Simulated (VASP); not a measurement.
# Si (I4_1/amd) in VASP: a series of runs, part 2 of 2

VASP 6.6.1. The steps go on from the part before.

## Step 3: Single point, PBE (21.44 Å³/atom)

INCAR reads:

```
ALGO = Normal
EDIFF = 1E-6
ENCUT = 520
GGA = PE
ISIF = 2
ISMEAR = 0
LASPH = True
LCHARG = True
LELF = True
LREAL = False
LVHAR = True
LWAVE = False
NBANDS = 11
NELM = 80
PREC = Accurate
SIGMA = 0.05
```

KPOINTS reads:

```
k-points
0
Gamma
  10 10 10
```

POSCAR reads:

```
Si
1.0
    0.0000000000      2.9159908938      2.5208741277
    2.9159908938      0.0000000000      2.5208741277
    2.9159908938      2.9159908938      0.0000000000
Si
2
Direct
    0.5000000000      0.5000000000      0.5000000000
    0.7500000000      0.7500000000      0.7500000000
```

Potentials or basis: VASP PAW PBE potentials, release 64 (Si).

The run is started by

```sh
$ cat potpaw_PBE.64/Si/POTCAR > POTCAR
$ mpirun -np 1 vasp_std > vasp.out
```

OUTCAR:

```text
EDIFF = 1E-6
   ENCUT = 520
   GGA = PE
   ISIF = 2
   ISMEAR = 0
   LASPH = True
   LREAL = False
   NELM = 80
   PREC = Accurate

 ion  position               nearest neighbor table
   1  0.500  0.500  0.500-   2 2.42   2 2.42   2 2.42   2 2.42
   2  0.750  0.750  0.750-   1 2.42   1 2.42   1 2.42   1 2.42

  LATTYP: Found a body centered tetragonal cell.
 ALAT       =     4.1238338698
 C/A-ratio  =     1.2225876247

  Lattice vectors:

 A1 = (   0.0000000000,  -2.9159908938,  -2.5208741277)
[... 524 lines left out ...]

------------------------ aborting loop because EDIFF is reached ----------------------------------------

  FORCE on cell =-STRESS in cart. coord.  units (eV):
  Direction    XX          YY          ZZ          XY          YZ          ZX
  --------------------------------------------------------------------------------------
  -------------------------------------------------------------------------------------
  Total       -2.0852105     -2.0852105      0.6447200      0.0000000      0.0000000      0.0000000
  in kB      -77.9304186    -77.9304186     24.0950738      0.0000000      0.0000000      0.0000000
  external PRESSURE =     -43.9219211 kB  Pullay stress =       0.0000000 kB

 VOLUME and BASIS-vectors are now :
 -----------------------------------------------------------------------------
  energy-cutoff  :      520.00
  volume of cell :       42.87
      direct lattice vectors                 reciprocal lattice vectors
     0.000000000  2.915990894  2.520874128    -0.171468300  0.171468300  0.198343898
     2.915990894  0.000000000  2.520874128     0.171468300 -0.171468300  0.198343898
     2.915990894  2.915990894  0.000000000     0.171468300  0.171468300 -0.198343898

 POSITION                                       TOTAL-FORCE (eV/Angst)
 -----------------------------------------------------------------------------------
      2.91599      2.91599      2.52087        -0.000000     -0.000000     -0.000000
      4.37399      4.37399      3.78131         0.000000      0.000000      0.000000
 -----------------------------------------------------------------------------------
    total drift:                                0.000000     -0.000000     -0.000000

  FREE ENERGIE OF THE ION-ELECTRON SYSTEM (eV)
  ---------------------------------------------------
  free  energy   TOTEN  =       -10.6738539124 eV

  energy  without entropy=      -10.6734243989  energy(sigma->0) =      -10.67363916
```

It took 76 s on 1 thread of Intel Xeon 8259CL, shared host; peak memory 0.18 GiB.

Results:

| Item | Value |
| --- | --- |
| Free energy | -10.6739 eV |
| Pressure | -4.4 GPa |
| Band gap on the k mesh | zero (bands 4 and 5 overlap by 0.71 eV) |

Stress tensor (GPa, compression positive):
```
-7.79  0.00  0.00
 0.00 -7.79  0.00
 0.00  0.00  2.41
```

Levels at points of the mesh, in eV from the Fermi level:
| k point | band 1 | band 2 | band 3 | band 4 | band 5 | band 6 | band 7 | band 8 | band 9 |
| --- | --- | --- | --- | --- | --- | --- | --- | --- | --- |
| (0.00, 0.00, 0.00) | -11.68 | -0.45 | -0.45 | 0.40 | 2.07 | 2.22 | 2.65 | 2.65 | 6.33 |
| (0.50, 0.00, 0.00) | -9.48 | -6.83 | -1.87 | -0.76 | 0.68 | 2.71 | 4.17 | 7.70 | 9.06 |
| (0.50, 0.50, 0.00) | -7.27 | -7.27 | -3.48 | -3.48 | -0.01 | -0.01 | 9.19 | 9.19 | 10.80 |
| (0.50, 0.00, 0.50) | -8.02 | -8.02 | -2.44 | -2.44 | 1.08 | 1.08 | 8.16 | 8.16 | 10.21 |

Caveat: the cell stands under tension; semilocal functionals underestimate gaps, so a narrow gap can read as zero.

## Step 4: Single point, PBE (21.44 Å³/atom)

INCAR reads:

```
PREC = Accurate
ENCUT = 520
EDIFF = 1E-6
ISMEAR = 0
SIGMA = 0.05
LREAL = False
LASPH = True
NELM = 100
ALGO = Normal
ISIF = 2
LWAVE = False
LCHARG = True
GGA = PE
LELF = True
LVHAR = True
NBANDS = 11
```

KPOINTS reads:

```
regular mesh
0
Gamma
  10 10 10
```

POSCAR reads:

```
Si
1.0
    0.0000000000      2.6462705935      3.0609411955
    2.6462705935      0.0000000000      3.0609411955
    2.6462705935      2.6462705935      0.0000000000
Si
2
Direct
    0.5000000000      0.5000000000      0.5000000000
    0.7500000000      0.7500000000      0.7500000000
```

The run is started by

```sh
$ cat potpaw_PBE.64/Si/POTCAR > POTCAR
$ mpirun -np 1 vasp_std > vasp.out
```

It took 72 s on 1 thread of Intel Xeon 8259CL, shared host; peak memory 0.18 GiB.

The run converged. Its results:

| Quantity | Value |
| --- | --- |
| Free energy | -10.6194 eV |
| Pressure | -4.2 GPa |
| Band gap on the k mesh | zero (bands 4 and 5 overlap by 0.09 eV) |

Stress tensor (GPa, compression positive):
```
  1.35   0.00   0.00
  0.00   1.35   0.00
  0.00   0.00 -15.22
```

Levels at points of the mesh, in eV from the Fermi level:
```
           k point  band 1  band 2  band 3  band 4  band 5  band 6  band 7  band 8
(0.00, 0.00, 0.00)  -11.86   -1.12    0.05    0.05    1.88    2.10    2.10    2.61
(0.50, 0.00, 0.00)   -9.66   -7.01   -2.17   -0.76    0.36    3.18    3.54    7.43
(0.50, 0.50, 0.00)   -8.47   -8.47   -2.28   -2.28    1.26    1.26    9.10    9.10
(0.50, 0.00, 0.50)   -7.67   -7.67   -3.31   -3.31    0.14    0.14    7.87    7.87
```

Caveat: the cell stands under tension; semilocal functionals underestimate gaps, so a narrow gap can read as zero.

## Step 5: Single point, PBE (21.93 Å³/atom)

This run uses another cell than the first one, of 21.93 Å³/atom.

INCAR reads:

```
PREC = Accurate ; ENCUT = 520
EDIFF = 1E-7 ; ISMEAR = 0
SIGMA = 0.05 ; LREAL = F
LASPH = T ; NELM = 60
ALGO = Normal ; ISIF = 2
LWAVE = F ; LCHARG = F
GGA = PE ; NBANDS = 11
```

KPOINTS reads:

```
Automatic mesh
0
Gamma
  10 10 10
```

POSCAR reads:

```
Si
1.0
    0.0000000000      2.8330163504      2.7318776667
    2.8330163504      0.0000000000      2.7318776667
    2.8330163504      2.8330163504      0.0000000000
Si
2
Direct
    0.5000000000      0.5000000000      0.5000000000
    0.7500000000      0.7500000000      0.7500000000
```

The run is started by

```sh
$ cat potpaw_PBE.64/Si/POTCAR > POTCAR
$ mpirun -np 1 vasp_std > vasp.out
```

Wall time 76 s (1 thread of Intel Xeon 8259CL, shared host); peak memory 0.18 GiB.

Results (log left out):

| Item | Value |
| --- | --- |
| Free energy | -10.7857 eV |
| Pressure | -5.4 GPa |
| Band gap on the k mesh | 0.36 eV (least direct gap 2.15 eV) |

Stress tensor (GPa, compression positive):
```
-6.45  0.00  0.00
 0.00 -6.45  0.00
 0.00  0.00 -3.20
```

Levels at points of the mesh, in eV from the valence-band top:
```csv
k point,band 1,band 2,band 3,band 4,band 5,band 6,band 7,band 8,band 9
"(0.00, 0.00, 0.00)",-11.51,-0.24,-0.24,0.00,2.19,2.28,2.42,2.42,7.21
"(0.50, 0.00, 0.00)",-9.40,-6.72,-1.43,-1.12,1.03,3.09,3.37,7.46,9.93
"(0.50, 0.50, 0.00)",-7.57,-7.57,-2.94,-2.94,0.54,0.54,9.17,9.17,10.61
"(0.50, 0.00, 0.50)",-7.75,-7.75,-2.69,-2.69,0.81,0.81,9.07,9.07,10.61
```

Caveat: the cell stands under tension. A k mesh can miss the band edges.

## Step 6: Overview

| cell | gap on the mesh (eV) | pressure (GPa) |
| --- | --- | --- |
| a = 3.982, b = 3.982, c = 3.834 Å, angles 61.2, 61.2, 57.6°, 2 atoms | 0.31 | -3.9 |
| a = 3.855, b = 3.855, c = 4.124 Å, angles 57.7, 57.7, 64.7°, 2 atoms | none | -4.4 |
| a = 4.046, b = 4.046, c = 3.742 Å, angles 62.5, 62.5, 55.1°, 2 atoms | none | -4.2 |
| a = 3.936, b = 3.936, c = 4.006 Å, angles 59.4, 59.4, 61.2°, 2 atoms | 0.36 | -5.4 |

Alike in all rows: task single point; level PBE; potentials or basis VASP PAW PBE potentials, release 64 (Si); no spin polarisation; k mesh 10 × 10 × 10; cutoff (eV) 520; smearing gaussian 0.05 eV.

Caveats: the cell stands under tension; semilocal functionals underestimate gaps, so a narrow gap can read as zero (at least some runs).

Absolute energies hang on the potentials; compare differences alone.
